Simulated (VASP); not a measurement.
# Sr3Hg (Pm-3m) in VASP: a series of runs, part 2 of 2

VASP 6.6.1. The steps go on from the part before.

**4. Single point, r2SCAN**

This run uses another cell than the first one, of 45.24 Å³/atom.

Input file POSCAR:

```
Sr3Hg
1.0
    5.6562584364      0.0000000000      0.0000000000
    0.0000000000      5.6562584364      0.0000000000
    0.0000000000      0.0000000000      5.6562584364
Sr Hg
3 1
Direct
    0.5000000000      0.5000000000      0.0000000000
    0.5000000000      0.0000000000      0.5000000000
    0.0000000000      0.5000000000      0.5000000000
    0.0000000000      0.0000000000      0.0000000000
```

Input file INCAR.step1:

```
  PREC = Accurate
  ENCUT = 520
  ISMEAR = -1
  SIGMA = 0.1
  LREAL = False
  LASPH = True
  NELM = 100
  NBANDS = 29
  GGA = PE
  ALGO = Normal
  EDIFF = 1E-4
  LWAVE = True
  LCHARG = False
```

Input file INCAR.step2:

```
  PREC = Accurate
  ENCUT = 520
  EDIFF = 1E-6
  ISMEAR = -1
  SIGMA = 0.1
  LREAL = False
  LASPH = True
  NELM = 100
  ALGO = Normal
  ISIF = 2
  LWAVE = False
  LCHARG = True
  METAGGA = R2SCAN
  LMIXTAU = True
  LELF = True
  LVHAR = True
  NBANDS = 29
  ISTART = 1
```

Input file KPOINTS:

```
regular mesh
0
Gamma
  4 4 4
```

Potentials or basis: VASP PAW PBE potentials, release 64 (Sr_sv, Hg).

The run is started by

```console
> cat potpaw_PBE.64/Sr_sv/POTCAR potpaw_PBE.64/Hg/POTCAR > POTCAR
> cp INCAR.step1 INCAR
> mpirun -np 1 vasp_std > vasp.out
> cp INCAR.step2 INCAR
> mpirun -np 1 vasp_std > vasp.out
```

OUTCAR:

```text
PREC = Accurate
   ENCUT = 520
   EDIFF = 1E-6
   ISMEAR = -1
   LREAL = False
   LASPH = True
   NELM = 100
   ISIF = 2
   METAGGA = R2SCAN
   ISTART = 1

 ion  position               nearest neighbor table
   1  0.500  0.500  0.000-   2 4.00   3 4.00   4 4.00   2 4.00   3 4.00   2 4.00   4 4.00   2 4.00
                             3 4.00   4 4.00   3 4.00   4 4.00
   2  0.500  0.000  0.500-   1 4.00   3 4.00   4 4.00   1 4.00   4 4.00   1 4.00   3 4.00   1 4.00
                             3 4.00   4 4.00   4 4.00   3 4.00
   3  0.000  0.500  0.500-   1 4.00   2 4.00   4 4.00   1 4.00   4 4.00   2 4.00   4 4.00   4 4.00
                             1 4.00   2 4.00   1 4.00   2 4.00
   4  0.000  0.000  0.000-   1 4.00   2 4.00   3 4.00   2 4.00   3 4.00   1 4.00   3 4.00   3 4.00
                             1 4.00   2 4.00   2 4.00   1 4.00

  LATTYP: Found a simple cubic cell.
 ALAT       =     5.6562584364

  Lattice vectors:

 A1 = (   5.6562584364,   0.0000000000,   0.0000000000)
 A2 = (   0.0000000000,   5.6562584364,   0.0000000000)
 A3 = (   0.0000000000,   0.0000000000,   5.6562584364)

Analysis of symmetry for initial positions (statically):
=====================================================================
 Subroutine PRICEL returns:
 Original cell was already a primitive cell.

 Routine SETGRP: Setting up the symmetry group for a
 simple cubic supercell.

 Subroutine GETGRP returns: Found 48 space group operations
 (whereof 48 operations were pure point group operations)
 out of a pool of 48 trial point group operations.

The static configuration has the point symmetry O_h .

Analysis of symmetry for dynamics (positions and initial velocities):
=====================================================================
 Subroutine PRICEL returns:
 Original cell was already a primitive cell.

 Routine SETGRP: Setting up the symmetry group for a
 simple cubic supercell.

[... 110 lines left out ...]
   IALGO  =     38    algorithm
   IMIX   =      4    mixing-type and parameters
     AMIX     =   0.40;   BMIX     =  1.00
     AMIX_MAG =   1.60;   BMIX_MAG =  1.00
  volume/ion in A,a.u.               =      45.24       305.30
  Fermi-wavevector in a.u.,A,eV,Ry     =   1.006071  1.901199 13.771533  1.012179
  Thomas-Fermi vector in A             =   2.138790
   LORBIT       =      0    0 simple, 1 ext, 2 COOP (PROOUT), +10 PAW based schemes
   METAGGA = R2SCAN    functional components
   LHFCALC =     F    Hartree Fock is set to
   AEXX    =    0.0000 exact exchange contribution
   IVDW    =     0    specifies the selected vdW correction
   LEPSILON=     F    determine dielectric tensor
   LRPA    =     F    only Hartree local field effects (RPA)
 non-spin polarized calculation
  energy-cutoff  :      520.00
  volume of cell :      180.96
 maximum number of plane-waves:      4945
   NGX = 21   NGY = 21   NGZ = 21

 number of electron      42.0000002 magnetization

 Free energy of the ion-electron system (eV)
  ---------------------------------------------------
  ext. energy  EPLUGINS =         0.00000000
  ---------------------------------------------------
  free energy    TOTEN  =       -95.14554149 eV

  energy without entropy =      -95.01367974  energy(sigma->0) =      -95.07961062

 E-fermi :   1.8088     XC(G=0):  -8.4200

 val. band max:        1.8034656359   @ k =   0.2500   0.2500   0.2500
 cond. band min:       1.8156288583   @ k =   0.5000   0.5000   0.2500
 fundamental gap:      0.0121632225
 Fermi energy:         1.8088386475

 k-point     1 :       0.0000    0.0000    0.0000
  band No.  band energies     occupation
      1     -36.2357      2.00000
      2     -36.2014      2.00000
      3     -36.2014      2.00000
      4     -17.7108      2.00000
      5     -17.7108      2.00000
      6     -17.7108      2.00000
[... 309 lines left out ...]
     28       4.5230      0.00000
     29       5.3131      0.00000

------------------------ aborting loop because EDIFF is reached ----------------------------------------

  FORCE on cell =-STRESS in cart. coord.  units (eV):
  Direction    XX          YY          ZZ          XY          YZ          ZX
  --------------------------------------------------------------------------------------
  -------------------------------------------------------------------------------------
  Total       -1.7074205     -1.7074205     -1.7074205     -0.0000000     -0.0000000      0.0000000
  in kB      -15.1169208    -15.1169208    -15.1169208     -0.0000000     -0.0000000      0.0000000
  external PRESSURE =     -15.1169208 kB  Pullay stress =       0.0000000 kB

 VOLUME and BASIS-vectors are now :
 -----------------------------------------------------------------------------
  energy-cutoff  :      520.00
  volume of cell :      180.96
      direct lattice vectors                 reciprocal lattice vectors
     5.656258436  0.000000000  0.000000000     0.176795316  0.000000000  0.000000000
     0.000000000  5.656258436  0.000000000     0.000000000  0.176795316  0.000000000
     0.000000000  0.000000000  5.656258436     0.000000000  0.000000000  0.176795316

 POSITION                                       TOTAL-FORCE (eV/Angst)
 -----------------------------------------------------------------------------------
      2.82813      2.82813      0.00000         0.000000      0.000000      0.000000
      2.82813      0.00000      2.82813         0.000000      0.000000      0.000000
      0.00000      2.82813      2.82813         0.000000      0.000000      0.000000
      0.00000      0.00000      0.00000         0.000000      0.000000      0.000000
 -----------------------------------------------------------------------------------
    total drift:                                0.000000     -0.000000     -0.000000

  FREE ENERGIE OF THE ION-ELECTRON SYSTEM (eV)
  ---------------------------------------------------
  free  energy   TOTEN  =       -95.1455414910 eV

  energy  without entropy=      -95.0136797423  energy(sigma->0) =      -95.07961062
```

OUTCAR.step1:

```text
PREC = Accurate
   ENCUT = 520
   ISMEAR = -1
   LREAL = False
   LASPH = True
   NELM = 100
[... 533 lines left out ...]
      2.82813      0.00000      2.82813         0.000000      0.000000      0.000000
      0.00000      2.82813      2.82813         0.000000      0.000000      0.000000
      0.00000      0.00000      0.00000         0.000000      0.000000      0.000000
 -----------------------------------------------------------------------------------
    total drift:                                0.000000     -0.000000     -0.000000

  FREE ENERGIE OF THE ION-ELECTRON SYSTEM (eV)
  ---------------------------------------------------
  free  energy   TOTEN  =        -5.6346114980 eV

  energy  without entropy=       -5.4755217000  energy(sigma->0) =       -5.55506660
```

Wall time 4.7 min (1 thread of Intel Xeon Platinum 8375C at 2.90GHz (Ice Lake), shared host); peak memory 0.3 GiB.

What came out:

```
Free energy            : -95.1455 eV
Pressure               : -1.5 GPa
Band gap on the k mesh : zero (bands 21 and 22 overlap by 0.78 eV)
```

Caveat: the PAW data sets were made with another functional, which shifts forces and pressure a little; spin-orbit coupling is left out, which moves the levels of the heavy elements.

**5. Overview**

| cell | gap on the mesh (eV) | pressure (GPa) |
| --- | --- | --- |
| a = 5.562 Å, 4 atoms | none | -0.9 |
| a = 5.609 Å, 4 atoms | none | -1.2 |
| a = 5.656 Å, 4 atoms | none | -1.5 |

Alike in all rows: task single point; level r2SCAN; potentials or basis VASP PAW PBE potentials, release 64 (Sr_sv, Hg); no spin polarisation; k mesh 4 × 4 × 4; cutoff (eV) 520; smearing fermi-dirac 0.1 eV.

Caveats: the PAW data sets were made with another functional, which shifts forces and pressure a little; spin-orbit coupling is left out, which moves the levels of the heavy elements.

Total energies depend on the potentials used, so only differences within one code and one set of settings carry meaning.
